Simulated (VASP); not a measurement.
# Mg6V (P1) in VASP: band structure with vdW-DF

Aim: the band structure of Mg6V with vdW-DF.

Everything below comes from runs of VASP 6.6.1. Logs are shortened: lines on timing, memory, paths and dates and some standing lists are left out, and cuts for length are marked.

## Step 1: The crystal as given

The typed cell holds 7 atoms: a = 6.211 Å, b = 5.912 Å, c = 6.061 Å, α = 62.68°, β = 61.11°, γ = 60.61°.

The cell comes from a database or a generator and needn't be the stable form of this composition.

## Step 2: Band structure, vdW-DF, collinear spin, ferromagnetic start

The input, run.py:

```python
from ase import Atoms
from ase.calculators.vasp import Vasp
from ase.dft.bandgap import bandgap

atoms = Atoms(
    ['Mg', 'Mg', 'Mg', 'Mg', 'Mg', 'Mg', 'V'],
    cell=[[-0.13798543, 4.40100223, 4.38075584], [4.08751507, -0.02856047, 4.27133088], [4.18143416, 4.38549636, -0.12247956]],
    scaled_positions=[[0.99564185, 0.99916449, 0.50252453], [0.50144356, 0.99714476, 0.50095059], [0.00270778, 0.49770995, 0.50065651], [0.49966322, 0.50135237, 0.99851346], [0.99991435, 0.50117909, 0.00282315], [0.49983745, 0.00099599, 0.99673621], [0.00079179, 0.00245335, 0.99779555]],
    pbc=True,
)
atoms.set_initial_magnetic_moments([0.0, 0.0, 0.0, 0.0, 0.0, 0.0, 2.0])
calc = Vasp(
    directory='calc',
    xc='vdw-df',
    pp='PBE',
    setups='recommended',
    prec='Accurate',
    encut=520,
    ediff=1e-07,
    ismear=0,
    sigma=0.05,
    lreal=False,
    lasph=True,
    nelm=120,
    algo='Normal',
    isif=2,
    lwave=False,
    lcharg=True,
    ispin=2,
    lorbit=11,
    lmaxmix=4,
    amix=0.1,
    kpts=[4, 5, 4],
    gamma=False,
)
atoms.calc = calc

print('energy (eV):', atoms.get_potential_energy())
print('free energy (eV):', atoms.get_potential_energy(force_consistent=True))
efermi = calc.get_fermi_level()
print('Fermi level (eV):', efermi)
path = atoms.cell.bandpath(npoints=40, eps=1e-4)
print('path:', path.path)
calc.set(kpts=path.kpts, reciprocal=True, icharg=11, isym=0, lcharg=False)
calc.calculate(atoms)
print('gap on the path (eV):', bandgap(calc, efermi=efermi)[0])
print('direct gap on the path (eV):', bandgap(calc, efermi=efermi, direct=True)[0])
```

Potentials or basis: VASP PAW PBE potentials, release 64 (Mg, V_sv).

Started as:

```sh
> python run.py
```

Output:

```text
<dir> UserWarning: vdW has been enabled, however no location for the vdw_kernel.bindat file has been specified. Set ASE_VASP_VDW environment variable to copy the vdW kernel.
  warnings.warn(
energy (eV): -1.56376911
free energy (eV): -1.56580186
Fermi level (eV): 2.76985651
path: XGY,LGZ,NGM,RG
gap on the path (eV): 0.0
direct gap on the path (eV): 0.0
```

OUTCAR:

```text
AMIX = 0.100000
   ENCUT = 520.000000
   EDIFF = 1.00e-07
   GGA = RE
   PREC = Accurate
   ICHARG = 11
   ISIF = 2
   ISMEAR = 0
   ISPIN = 2
   ISYM = 0
   LORBIT = 11
   NELM = 120
   LASPH = .TRUE.
   LREAL = .FALSE.

 ion  position               nearest neighbor table
   1  0.996  0.999  0.503-   3 2.95   3 2.96   7 3.03   7 3.03   2 3.08   6 3.09   5 3.11   5 3.12
                             2 3.13   6 3.15
   2  0.501  0.997  0.501-   6 3.01   6 3.05   3 3.06   3 3.06   1 3.08   4 3.09   7 3.11   7 3.13
                             1 3.13   4 3.13
   3  0.003  0.498  0.501-   1 2.95   1 2.96   5 3.02   5 3.04   2 3.06   2 3.06   7 3.09   4 3.12
                             4 3.12   7 3.14
   4  0.500  0.501  0.999-   6 2.95   6 2.96   7 3.06   7 3.06   5 3.09   2 3.09   3 3.12   5 3.12
                             3 3.12   2 3.13
   5  1.000  0.501  0.003-   7 2.95   7 2.96   3 3.02   3 3.04   6 3.06   6 3.06   4 3.09   1 3.11
                             4 3.12   1 3.12
   6  0.500  0.001  0.997-   4 2.95   4 2.96   2 3.01   2 3.05   5 3.06   5 3.06   1 3.09   7 3.09
                             7 3.12   1 3.15
   7  0.001  0.002  0.998-   5 2.95   5 2.96   1 3.03   1 3.03   4 3.06   4 3.06   3 3.09   6 3.09
                             2 3.11   6 3.12   2 3.13   3 3.14

IMPORTANT INFORMATION: All symmetrisations will be switched off!
NOSYMM: (Re-)initialisation of all symmetry stuff for point group C_1.

----------------------------------------------------------------------------------------

                                     Primitive cell

  volume of cell :     162.4424

  direct lattice vectors                    reciprocal lattice vectors
    -0.137985430  4.401002230  4.380755840    -0.115292632  0.113030402  0.111086822
     4.087515070 -0.028560470  4.271330880     0.121586641 -0.112661138  0.117011566
     4.181434160  4.385496360 -0.122479560     0.116492105  0.113860611 -0.110717558

  length of vectors
     6.211190090  5.912094606  6.060690654     0.195980981  0.202897881  0.196959455

  position of ions in fractional coordinates (direct lattice)
     0.995641850  0.999164490  0.502524530
     0.501443560  0.997144760  0.500950590
     0.002707780  0.497709950  0.500656510
     0.499663220  0.501352370  0.998513460
     0.999914350  0.501179090  0.002823150
     0.499837450  0.000995990  0.996736210
     0.000791790  0.002453350  0.997795550

  ion indices of the primitive-cell ions
   primitive index   ion index
                 1           1
                 2           2
                 3           3
                 4           4
                 5           5
                 6           6
                 7           7

----------------------------------------------------------------------------------------

 KPOINTS: KPOINTS created by Atomic Simulation Env

Read explicit list of k-points.

 Found     40 k-points:

 Following reciprocal coordinates:
            Coordinates               Weight
  0.000000  0.000000  0.500000      0.025000
  0.000000  0.000000  0.375000      0.025000
  0.000000  0.000000  0.250000      0.025000
  0.000000  0.000000  0.125000      0.025000
  0.000000  0.000000  0.000000      0.025000
  0.125000  0.000000  0.000000      0.025000
[... 16 lines left out ...]
  0.000000  0.333333  0.333333      0.025000
  0.000000  0.250000  0.250000      0.025000
 [... further k-points ...]
   k-points           NKPTS =     40   k-points in BZ     NKDIM =     40   number of bands    NBANDS=     17
   number of dos      NEDOS =    301   number of ions     NIONS =      7
   total plane-waves  NPLWV = 110592
   dimension x,y,z NGX =    48 NGY =   48 NGZ =   48
   dimension x,y,z NGXF=    96 NGYF=   96 NGZF=   96
   ions per type =               6   1
   NGX,Y,Z   is equivalent  to a cutoff of  12.85, 13.50, 13.17 a.u.
   NGXF,Y,Z  is equivalent  to a cutoff of  25.69, 26.99, 26.33 a.u.
 SYSTEM =  unknown system
   PREC   = accura    normal or accurate (medium, high low for compatibility)
   ISTART =      0    job   : 0-new  1-cont  2-samecut
   ICHARG =     11    charge: 1-file 2-atom 10-const
   ISPIN  =      2    spin polarized calculation?
   LNONCOLLINEAR =      F non collinear calculations
   LSORBIT =      F    spin-orbit coupling
   LASPH  =      T    aspherical Exc in radial PAW
   ENCUT  =  520.0 eV  38.22 Ry    6.18 a.u.  11.55 10.99 11.27*2*pi/ulx,y,z
   NELM   =    120;   NELMIN=  2; NELMDL=  0     # of ELM steps
   EDIFF  = 0.1E-06   stopping-criterion for ELM
   LREAL  =      F    real-space projection
   EDIFFG = 0.1E-05   stopping-criterion for IOM
   NSW    =      0    number of steps for IOM
   IBRION =     -1    ionic relax: 0-MD 1-quasi-New 2-CG
   NFREE  =      0    steps in history (QN), initial steepest desc. (CG)
   ISIF   =      2    stress and relaxation
   ISYM   =      0    0-nonsym 1-usesym 2-fastsym
   POTIM  = 0.5000    time-step for ionic-motion
   TEBEG  =    0.0;   TEEND  =   0.0 temperature during run
   PSTRESS=    0.0 pullay stress
   NELECT =      25.0000    total number of electrons
   NUPDOWN=      -1.0000    fix difference up-down
   EMIN   =  10.00;   EMAX   =-10.00  energy-range for DOS
   EFERMI =   0.00;   METHOD = LEGACY
   ISMEAR =     0;   SIGMA  =   0.05  broadening in eV -4-tet -1-fermi 0-gaus
   EFERMI_NEDOS =   21; number of points for ismear=-14 and -15
   IALGO  =     38    algorithm
   IMIX   =      4    mixing-type and parameters
     AMIX     =   0.10;   BMIX     =  1.00
     AMIX_MAG =   0.40;   BMIX_MAG =  1.00
  volume/ion in A,a.u.               =      23.21       156.60
  Fermi-wavevector in a.u.,A,eV,Ry     =   0.877314  1.657883 10.472130  0.769680
  Thomas-Fermi vector in A             =   1.997245
   LORBIT       =     11    0 simple, 1 ext, 2 COOP (PROOUT), +10 PAW based schemes
   GGA     = RE    functional components
   LHFCALC =     F    Hartree Fock is set to
   AEXX    =    0.0000 exact exchange contribution
   IVDW_NL    =     1    kernel type
   BPARAM     = 6.3000
   IVDW    =     0    specifies the selected vdW correction
   LEPSILON=     F    determine dielectric tensor
   LRPA    =     F    only Hartree local field effects (RPA)
 spin polarized calculation
 Gauss-broadening in eV      SIGMA  =   0.05
  energy-cutoff  :      520.00
  volume of cell :      162.44
 maximum number of plane-waves:      4402
 NGX is ok and might be reduce to    48

 number of electron      24.9999997 magnetization       2.3705586

 Free energy of the ion-electron system (eV)
  ---------------------------------------------------
  ext. energy  EPLUGINS =         0.00000000
  ---------------------------------------------------
  free energy    TOTEN  =         0.49796859 eV

  energy without entropy =        0.50155237  energy(sigma->0) =        0.49976048

 E-fermi :   2.4908     XC(G=0):  -8.5278

 val. band max:        2.4806052263   @ k =   0.2500   0.2500   0.2500
 cond. band min:       2.4909044922   @ k =   0.1250   0.0000   0.0000
 fundamental gap:      0.0102992658
 Fermi energy:         2.4907567987

 spin component 1

 k-point     1 :       0.0000    0.0000    0.5000
  band No.  band energies     occupation
      1     -62.2121      1.00000
      2     -36.0843      1.00000
      3     -36.0581      1.00000
      4     -36.0430      1.00000
      5      -2.6410      1.00000
      6      -2.1999      1.00000
[... 9 lines left out ...]
     16       3.5191      0.00000
     17       3.7008      0.00000
[... 441 lines left out ...]
 k-point    24 :       0.0000    0.2500    0.2500
  band No.  band energies     occupation
      1     -62.2121      1.00000
      2     -36.0843      1.00000
      3     -36.0581      1.00000
      4     -36.0430      1.00000
      5      -3.3380      1.00000
      6      -0.3122      1.00000
[... 9 lines left out ...]
     16       4.0586      0.00000
     17       4.1064      0.00000

 [... further k-points ...]

 spin component 2

 k-point     1 :       0.0000    0.0000    0.5000
  band No.  band energies     occupation
      1     -60.0799      1.00000
      2     -33.9659      1.00000
      3     -33.9538      1.00000
      4     -33.9133      1.00000
      5      -2.5039      1.00000
      6      -2.2843      1.00000
[... 9 lines left out ...]
     16       4.8086      0.00000
     17       5.0388      0.00000
[... 441 lines left out ...]
 k-point    24 :       0.0000    0.2500    0.2500
  band No.  band energies     occupation
      1     -60.0799      1.00000
      2     -33.9659      1.00000
      3     -33.9537      1.00000
      4     -33.9134      1.00000
      5      -3.2916      1.00000
      6      -0.2935      1.00000
[... 9 lines left out ...]
     16       4.0890      0.00000
     17       4.2179      0.00000

 [... further k-points ...]
[... 5 lines left out ...]
  --------------------------------------------------------------------------------------
  -------------------------------------------------------------------------------------
  Total       -9.2688355    -10.9541180    -10.3308964      0.0540658     -0.1852253      1.5327781
  in kB      -91.4189965   -108.0410239   -101.8941574      0.5332540     -1.8268870     15.1178681
  external PRESSURE =    -100.4513926 kB  Pullay stress =       0.0000000 kB

 VOLUME and BASIS-vectors are now :
 -----------------------------------------------------------------------------
  energy-cutoff  :      520.00
  volume of cell :      162.44
      direct lattice vectors                 reciprocal lattice vectors
    -0.137985430  4.401002230  4.380755840    -0.115292632  0.113030402  0.111086822
     4.087515070 -0.028560470  4.271330880     0.121586641 -0.112661138  0.117011566
     4.181434160  4.385496360 -0.122479560     0.116492105  0.113860611 -0.110717558

 POSITION                                       TOTAL-FORCE (eV/Angst)
 -----------------------------------------------------------------------------------
      6.04799      6.55710      8.56788        -0.015339      0.018941      0.085724
      6.10134      4.37529      6.39448        -0.040781     -0.079498      0.002645
      4.12749      2.19333      2.07643         0.020838      0.008071      0.001510
      6.15556      6.56368      4.20805        -0.020538      0.043627     -0.008789
      1.92241      4.39869      6.52074        -0.028127     -0.044084     -0.027444
      4.10289      6.57094      2.07184         0.072714      0.037359     -0.003508
      4.18214      4.37924     -0.10826         0.011234      0.015584     -0.050137
 -----------------------------------------------------------------------------------
    total drift:                               -0.005474     -0.003567      0.004988

  FREE ENERGIE OF THE ION-ELECTRON SYSTEM (eV)
  ---------------------------------------------------
  free  energy   TOTEN  =         0.4979685859 eV

  energy  without entropy=        0.5015523691  energy(sigma->0) =        0.49976048

Total vdW correction in eV:      7.8378654

 total charge

# of ion       s       p       d       tot
------------------------------------------
    1        0.229   0.142   0.014   0.385
    2        0.225   0.137   0.013   0.375
    3        0.229   0.144   0.014   0.386
    4        0.228   0.141   0.013   0.382
    5        0.231   0.143   0.014   0.388
    6        0.229   0.144   0.014   0.387
    7        2.186   6.135   2.695  11.015
--------------------------------------------------
tot          3.557   6.985   2.776  13.318

 magnetization (x)

# of ion       s       p       d       tot
------------------------------------------
    1       -0.014   0.005   0.001  -0.008
    2       -0.014   0.002   0.001  -0.011
    3       -0.014   0.001   0.001  -0.012
    4       -0.014   0.004   0.001  -0.009
    5       -0.013   0.008   0.002  -0.003
    6       -0.014   0.002   0.001  -0.012
    7        0.024   0.043   2.093   2.160
--------------------------------------------------
tot         -0.058   0.065   2.098   2.105
```

INCAR:

```text
AGGAC = 0.000000
AMIX = 0.100000
ENCUT = 520.000000
SIGMA = 0.050000
EDIFF = 1.00e-07
ALGO = Normal
GGA = RE
PREC = Accurate
ICHARG = 11
ISIF = 2
ISMEAR = 0
ISPIN = 2
ISYM = 0
LMAXMIX = 4
LORBIT = 11
NELM = 120
LASPH = .TRUE.
LCHARG = .FALSE.
LUSE_VDW = .TRUE.
LWAVE = .FALSE.
LREAL = .FALSE.
MAGMOM = 6*0.0000 1*2.0000
```

Wall time 11 min (1 thread of Intel Xeon 6975P-C (Granite Rapids), shared host); peak memory 1 GiB.

What came out:

```
Band gap along the path : none (metal or under the smearing width)
Net moment              : 2.37 μB per cell
```

Levels at the corners of the path, in eV from the Fermi level:
Spin up:
```
point  band 12  band 13  band 14  band 15  band 16  band 17
    X    -0.91    -0.89    -0.58     0.08     0.75     0.93
    Γ    -0.92    -0.88    -0.63     0.66     0.70     0.75
    Y    -0.90    -0.89    -0.56     0.08     0.75     0.95
    L    -0.96    -0.78     0.01     0.23     2.54     2.79
    Γ    -0.92    -0.88    -0.63     0.66     0.70     0.75
    Z    -0.93    -0.92    -0.66     0.11     0.71     0.83
    N    -0.96    -0.82     0.00     0.23     2.55     2.79
    Γ    -0.92    -0.88    -0.63     0.66     0.70     0.75
    M    -0.93    -0.77    -0.02     0.22     2.56     2.69
    R    -0.96    -0.93    -0.68     0.11     0.70     0.81
    Γ    -0.92    -0.88    -0.63     0.66     0.70     0.75
```
Spin down:
| point | band 8 | band 9 | band 10 | band 11 | band 12 | band 13 | band 14 | band 15 | band 16 | band 17 |
| --- | --- | --- | --- | --- | --- | --- | --- | --- | --- | --- |
| X | -1.44 | -1.43 | -1.12 | -1.06 | -0.77 | 0.42 | 0.55 | 1.65 | 2.04 | 2.27 |
| Γ | -1.31 | -1.06 | -0.80 | -0.68 | -0.36 | 0.11 | 0.40 | 0.51 | 0.56 | 1.21 |
| Y | -1.45 | -1.41 | -1.08 | -1.05 | -0.74 | 0.43 | 0.55 | 1.63 | 2.03 | 2.16 |
| L | -2.79 | -2.27 | -1.81 | 0.34 | 0.55 | 0.77 | 1.65 | 1.80 | 2.60 | 2.84 |
| Γ | -1.31 | -1.06 | -0.80 | -0.68 | -0.36 | 0.11 | 0.40 | 0.51 | 0.56 | 1.21 |
| Z | -1.52 | -1.50 | -1.33 | -1.25 | -0.86 | 0.42 | 0.53 | 1.72 | 2.04 | 2.19 |
| N | -2.76 | -2.73 | -1.84 | 0.39 | 0.42 | 0.65 | 1.73 | 1.87 | 2.65 | 2.89 |
| Γ | -1.31 | -1.06 | -0.80 | -0.68 | -0.36 | 0.11 | 0.40 | 0.51 | 0.56 | 1.21 |
| M | -2.63 | -2.47 | -1.82 | 0.33 | 0.50 | 0.72 | 1.71 | 1.84 | 2.67 | 2.78 |
| R | -1.56 | -1.52 | -1.40 | -1.33 | -0.88 | 0.44 | 0.54 | 1.71 | 2.05 | 2.17 |
| Γ | -1.31 | -1.06 | -0.80 | -0.68 | -0.36 | 0.11 | 0.40 | 0.51 | 0.56 | 1.21 |

Caveat: the log is that of the step along the path at fixed density, whose energy, stress, charges and moments have no meaning; the PAW data sets were made with another functional, which shifts forces and pressure a little.
